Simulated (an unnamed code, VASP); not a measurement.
# SiO2 (Cristobalite) in two plane-wave programs, part 2 of 2

Wanted: the spread between two codes on one cell, functional and k mesh. The cell is taken from a series of runs on this material, whose earlier steps may have relaxed, scaled, displaced or heated it; both programs get it as it stands.

VASP 6.6.1 and the unnamed code.

So far: Set-up; VASP: G0W0 gap, HSE06.

## 3. The unnamed code: G0W0 gap, HSE06

Level of this step: the unnamed code beside VASP: G0W0 on Kohn-Sham DFT, plane waves, HSE06 (unnamed code).

The unnamed code runs on its PAW soft_1 files.

The same cell, functional and mesh now go to the unnamed code, which takes its cutoff from its data sets.

Contents of input.yaml:

```yaml
crystal:
  lattice:
    - [4.982, 0.0, 0.0]
    - [0.0, 4.982, 0.0]
    - [0.0, 0.0, 6.963]
  atoms:
    - { symbol: Si, position: [0.29897, 0.29897, 0.0] }
    - { symbol: Si, position: [0.20103, 0.79897, 0.25] }
    - { symbol: Si, position: [0.70103, 0.70103, 0.5] }
    - { symbol: Si, position: [0.79897, 0.20103, 0.75] }
    - { symbol: O, position: [0.23989, 0.10347, 0.17813] }
    - { symbol: O, position: [0.39653, 0.73989, 0.42813] }
    - { symbol: O, position: [0.76011, 0.89653, 0.67813] }
    - { symbol: O, position: [0.60347, 0.26011, 0.92813] }
    - { symbol: O, position: [0.73989, 0.39653, 0.57187] }
    - { symbol: O, position: [0.89653, 0.76011, 0.32187] }
    - { symbol: O, position: [0.26011, 0.60347, 0.07187] }
    - { symbol: O, position: [0.10347, 0.23989, 0.82187] }
kpoints:
  mp_grid: { grid: [4, 4, 2] }
hamiltonian:
  xc: hse06
  pseudopotentials: { kind: paw, paw: { folder: soft_1 } }
scf:
  occupations: { method: fixed }
gw:
  n_empty_bands: 440
  ecut_chi: 108
  qp_bands: [v4, c4]
  qp_kpoints: band_edges
  screening: { model: contour_deformation }
```

Started as:

```
> dft run input.yaml --threads 3 --pin off --max-ram 92160MiB --backend cuda --events-out ev --progress --plain --runs-dir out --devices 1 --max-vram 13GiB
```

Numbers of over 12 decimals in the logs are rounded to 6 here.

The log of the run:

```text
GPUs: using 1 of 1 available (devices: 1).
Engine: dft, x86_64-unknown-linux-gnu
Pseudopotentials: kind: paw
Pseudopotential: Si, paw, valence charge 4, recommended cutoff 420 eV (normal), soft_1/Si.paw
Pseudopotential: O, paw, valence charge 6, recommended cutoff 420 eV (normal), soft_1/O.paw
Functional definition: HSE06
  parameter a = 0.25
  parameter omega = 0.11/bohr
  exchange = pbe_x - a*pbe_x_sr(omega) + a*exact_x_sr(omega)
  correlation = pbe_c
davidson cushion auto → on  (no smearing: the cushion is to keep the highest requested band from converging to the state above it; pin scf.eigensolver.cushion to override)
device memory: the entry about to start is reckoned to put 2.4 GiB on a device that reports 41.3 GiB free (of which the cap on the GPU budget leaves the run 13.0 GiB)
GPU FFT provider: cuFFT
GPU libraries: cuBLAS 13.8.2, cuFFT 12.4.0, cuSOLVER 12.3.4
Crystal: 12 atoms, lattice volume = 172.824 Å³
Basis set: ecut = 420 eV, 3387 PW (Γ)
Bands: 44, of which v1, the nominal top of the filled ones, is band 32 counted from 1 (31 counted from 0)
Symmetry: 8 space group operations
Space group: P41212 (ITA 92), of the structure as read, at distance tolerance 5.6e-5 Å
k-points: 12 of 32
Non-local potential: Si, projectors of the file, l = 0: 2, l = 1: 2, l = 2: 1
Non-local potential: O, projectors of the file, l = 0: 2, l = 1: 2, l = 2: 1
PAW form: soft (Blöchl's): semilocal exchange-correlation on the pseudo side does not see the compensation charge
PAW frozen core: Si, regenerated for the run's functional, and the local potential with it (the file was generated under x = pbe(κ = 0.804, μ = 0.219515), c = pbe(β = 0.066725))
PAW frozen core: O, regenerated for the run's functional, and the local potential with it (the file was generated under x = pbe(κ = 0.804, μ = 0.219515), c = pbe(β = 0.066725))
PAW one-centre angular grid: Si, 110 points (default); XC on 64 Gauss nodes
PAW one-centre angular grid: O, 110 points (default); XC on 96 Gauss nodes
Initial density: superposition of atomic densities (chi_scale 0.1, normalization cell, long waves kept (reshape's long-wave potential 0.00 eV rms))
Initial wavefunctions: pseudopotential atomic-orbital guess
GPU buffer pool allocated for 62208 grid points (all kernels)
GPU transforms: local potential and band sums: pruned to the plane-wave sphere, on 36×36×48
Functional: x = pbe(κ = 0.804, μ = 0.219515), c = pbe(β = 0.066725), warm-up for x = pbe(κ = 0.804, μ = 0.219515) + 0.25 (exact − pbe) at short range (hse, ω = 0.207870 Å⁻¹), c = pbe(β = 0.066725); HSE06 as pw.x's `hse` composes it (authors' and Libxc's form: `xc: wpbeh`)
SCF iter   1: F=—  HF=-7103.383239 eV  |F-HF|=—  |Δ(HF+E_count)|=         —  Δρ=1.29e-1  dr2=2.56e1  ethr=1.00e-1  ⟨swp⟩=5.1  Hψ=1966  notcnv=0
preconditioner: auto → none  [insulator: Δε(μ)=7.427 eV  Ē_g=18.175 eV  n_scr=36 (ndim 8)  ℏωp=22.6 eV  f_vac=0.116]
SCF iter   2: F=—  HF=-7097.013573 eV  |F-HF|=—  |Δ(HF+E_count)|=    6.37e0  Δρ=6.51e-2  dr2=3.07e0  ethr=4.00e-2  ⟨swp⟩=3.1  Hψ=1554  notcnv=0
SCF iter   3: F=—  HF=-7096.255889 eV  |F-HF|=—  |Δ(HF+E_count)|=   7.58e-1  Δρ=2.06e-2  dr2=3.08e-1  ethr=4.79e-3  ⟨swp⟩=3.2  Hψ=1406  notcnv=0
iter 4 solved again at ethr=2.16e-5 eV; its pass at ethr=4.81e-4 eV (dr2=1.38e-2 eV) is discarded
SCF iter   4: F=—  HF=-7096.309342 eV  |F-HF|=—  |Δ(HF+E_count)|=   5.35e-2  Δρ=2.96e-3  dr2=1.52e-2  ethr=2.16e-5  ⟨swp⟩=3.6  Hψ=2861  notcnv=0
SCF iter   5: F=-7096.302355 eV  HF=-7096.304606 eV  |F-HF|=2.25e-3  |Δ(HF+E_count)|=   4.74e-3  Δρ=1.38e-3  dr2=3.30e-3  ethr=2.16e-5  ⟨swp⟩=2.4  Hψ=1169  notcnv=0
SCF 1 stopped early in 5 iterations: F = -7096.302355 eV  dr2 = 3.30e-3
  greatest PAW one-centre occupation: 0.861 electrons in one spin orbital (limit 2), on the O atom at site 11 (counted from 0), in its partial waves of l = 0
device memory: the entry about to start is reckoned to put 3.0 GiB (of the 3.0 GiB reckoned in all, the device holds 0.1 GiB already) on a device that reports 39.0 GiB free (of which the cap on the GPU budget leaves the run 13.0 GiB)
GPU FFT provider: cuFFT
GPU libraries: cuBLAS 13.8.2, cuFFT 12.4.0, cuSOLVER 12.3.4
Initial density: handed on by an earlier stage of this run
Initial wavefunctions: those handed on with the density
GPU buffer pool allocated for 62208 grid points (all kernels)
GPU transforms: local potential and band sums: pruned to the plane-wave sphere, on 36×36×48
Functional: x = pbe(κ = 0.804, μ = 0.219515) + 0.25 (exact − pbe) at short range (hse, ω = 0.207870 Å⁻¹), c = pbe(β = 0.066725); HSE06 as pw.x's `hse` composes it (authors' and Libxc's form: `xc: wpbeh`)
[...]
guard bands above this table: 4 of the run's 44 bands. The solve was not asked for them (output.publish_guard_bands: true or output.eigenvalues: true publishes all)
--- G₀W₀: contour deformation, 5 samples at zero and on the imaginary axis and 2 off it, 32 q-points, 440 empty bands' worth ---
  eigenvalues of the whole cell's RPA ε∞ on this k-mesh (on a slab, of 1 + 4πα/V) = 1.9572, 1.9605, 1.9605; static W/v taken at q = 0 is 0.510480
  bands read: the sum over 472 bands ends inside a degenerate multiplet in 1 slot, whose members it reads at an even weight; the widest, k=0: bands 472 to 473 (counted from 1) at 1/2 each
  gw.qp_kpoints: band_edges: 11 of 12 stored k-points solved, in 1 pass; an edge of the gap read off the rows below is read off those points alone
    valence top: of the k-points left out ik 8 came nearest to being solved in a further pass, in band 32 (counted from 1, as in the quasiparticle table): it holds the edge there only if its correction is more favourable than any solved in that band by at least 0.580 eV; those differ by 0.069 eV
    conduction bottom: of the k-points left out ik 8 came nearest to being solved in a further pass, in band 33 (counted from 1, as in the quasiparticle table): it holds the edge there only if its correction is more favourable than any solved in that band by at least 2.497 eV; those differ by 0.351 eV
    ik  band        ε_KS         Σx   Σc(E_QP)       V_xc       Z   E_QP_lin       E_QP  E_QP is
     0    29     -0.6918   -26.6421     3.6970   -21.9703  0.8384    -1.6721    -1.6666  root
     0    30     -0.2941   -26.9291     3.7118   -22.2839  0.8381    -1.2324    -1.2275  root
     0    31     -0.2941   -26.9291     3.7118   -22.2839  0.8381    -1.2324    -1.2275  root
     0    32     -0.0054   -26.8432     3.6745   -22.2529  0.8387    -0.9259    -0.9212  root
     0    33      7.5338    -5.8429    -2.8537    -9.5789  0.8977     8.4188     8.4161  root
     0    34     10.7753    -5.4988    -3.1768    -9.7818  0.8900    11.8865    11.8815  root
     0    35     10.7753    -5.4988    -3.1768    -9.7818  0.8900    11.8865    11.8815  root
     0    36     11.2742    -6.7387    -3.3790   -11.4411  0.8819    12.6053    12.5976  root
     1    29     -0.5432   -26.5853     3.6994   -21.9105  0.8381    -1.5240    -1.5186  root
     1    30     -0.5432   -26.5853     3.6994   -21.9105  0.8381    -1.5240    -1.5186  root
     1    31     -0.4221   -26.5592     3.6916   -21.9020  0.8380    -1.3931    -1.3877  root
     1    32     -0.4221   -26.5592     3.6916   -21.9020  0.8380    -1.3931    -1.3877  root
     1    33      8.8006    -6.3417    -2.8516   -10.1807  0.8930     9.7916     9.7880  root
     1    34      8.8006    -6.3417    -2.8516   -10.1807  0.8930     9.7916     9.7880  root
     1    35     11.5116    -5.8650    -3.5346   -10.7085  0.8839    12.8280    12.8205  root
     1    36     11.5116    -5.8650    -3.5346   -10.7085  0.8839    12.8280    12.8205  root
     2    29     -0.7642   -26.5255     3.7108   -21.8208  0.8377    -1.7638    -1.7581  root
     2    30     -0.5066   -26.7322     3.7092   -22.0639  0.8378    -1.4709    -1.4657  root
     2    31     -0.3554   -26.8566     3.7116   -22.2020  0.8381    -1.3035    -1.2984  root
     2    32     -0.1956   -26.6406     3.6668   -22.0319  0.8385    -1.1425    -1.1374  root
     2    33      8.1722    -6.0456    -2.8471    -9.8223  0.8955     9.1050     9.1019  root
     2    34     10.9241    -5.4841    -3.2150    -9.8276  0.8893    12.0579    12.0526  root
     2    35     10.9321    -5.2266    -3.0783    -9.3510  0.8914    11.9826    11.9781  root
     2    36     11.3325    -7.9914    -3.4246   -12.8358  0.8775    12.7615    12.7523  root
[...]
11    29     -0.6721   -26.4439     3.6930   -21.7664  0.8374    -1.6623    -1.6566  root
    11    30     -0.6721   -26.4439     3.6930   -21.7664  0.8374    -1.6623    -1.6566  root
    11    31     -0.6721   -26.4439     3.6930   -21.7664  0.8374    -1.6623    -1.6566  root
    11    32     -0.6721   -26.4439     3.6930   -21.7664  0.8374    -1.6623    -1.6566  root
    11    33     11.1751    -5.7197    -3.0031    -9.7916  0.8885    12.2488    12.2439  root
    11    34     11.1751    -5.7197    -3.0031    -9.7916  0.8885    12.2488    12.2439  root
    11    35     11.1751    -5.7197    -3.0031    -9.7916  0.8885    12.2488    12.2439  root
    11    36     11.1751    -5.7197    -3.0031    -9.7916  0.8885    12.2488    12.2439  root
```

Elapsed: 76 s, on 1 × NVIDIA H100 80GB HBM3 (shared by up to 6 runs) with 3 threads of AMD EPYC 7R13 (Zen 3), shared host; peak memory 2.2 GiB.

## 4. Differences

Known differences besides the potentials themselves: exact exchange at q = 0 is treated differently, which shows on coarse meshes; VASP keeps PBE cores, the unnamed code makes them for the functional; fixed occupations in the unnamed code, narrow Gaussian smearing in VASP; the cutoff is 420 eV in the unnamed code and 440 eV in VASP; the unnamed code integrates over frequency by contour deformation, VASP on a grid of NOMEGA points; the unnamed code's G0W0 levels solve the quasiparticle equation, VASP's are linearised. Total energies have different zeros and are not compared.

The two programs side by side:

```csv
quantity,unnamed code,VASP,difference
G0W0 gap on the mesh (eV),9.34,9.33,+0.01
Kohn-Sham gap under it (eV),7.54,7.57,-0.03
```

## 5. Results

| Quantity | Value |
| --- | --- |
| difference in G0W0 gap on the mesh (G0W0 gap, HSE06) | 0.011 eV |

What this shows: The difference in G0W0 gap on the mesh is 0.011 eV (G0W0 gap, HSE06). How closely two codes agree says nothing of how well the functional describes the real material.

[Lines on the potential files, build, host, timing and source positions are cut from VASP's logs without a mark.]

[Logs are printed without paths, hosts, clocks, repeated set-up lines and the standing remarks that a program may print on its own settings, such as how far it seeks lower states.]

[Hosts, paths, dates, database ids (printed as entryN), source tags and the programs' standing remarks are cut or masked in the printed files.]

[VASP runs that did not converge can be left out without a line of their own.]
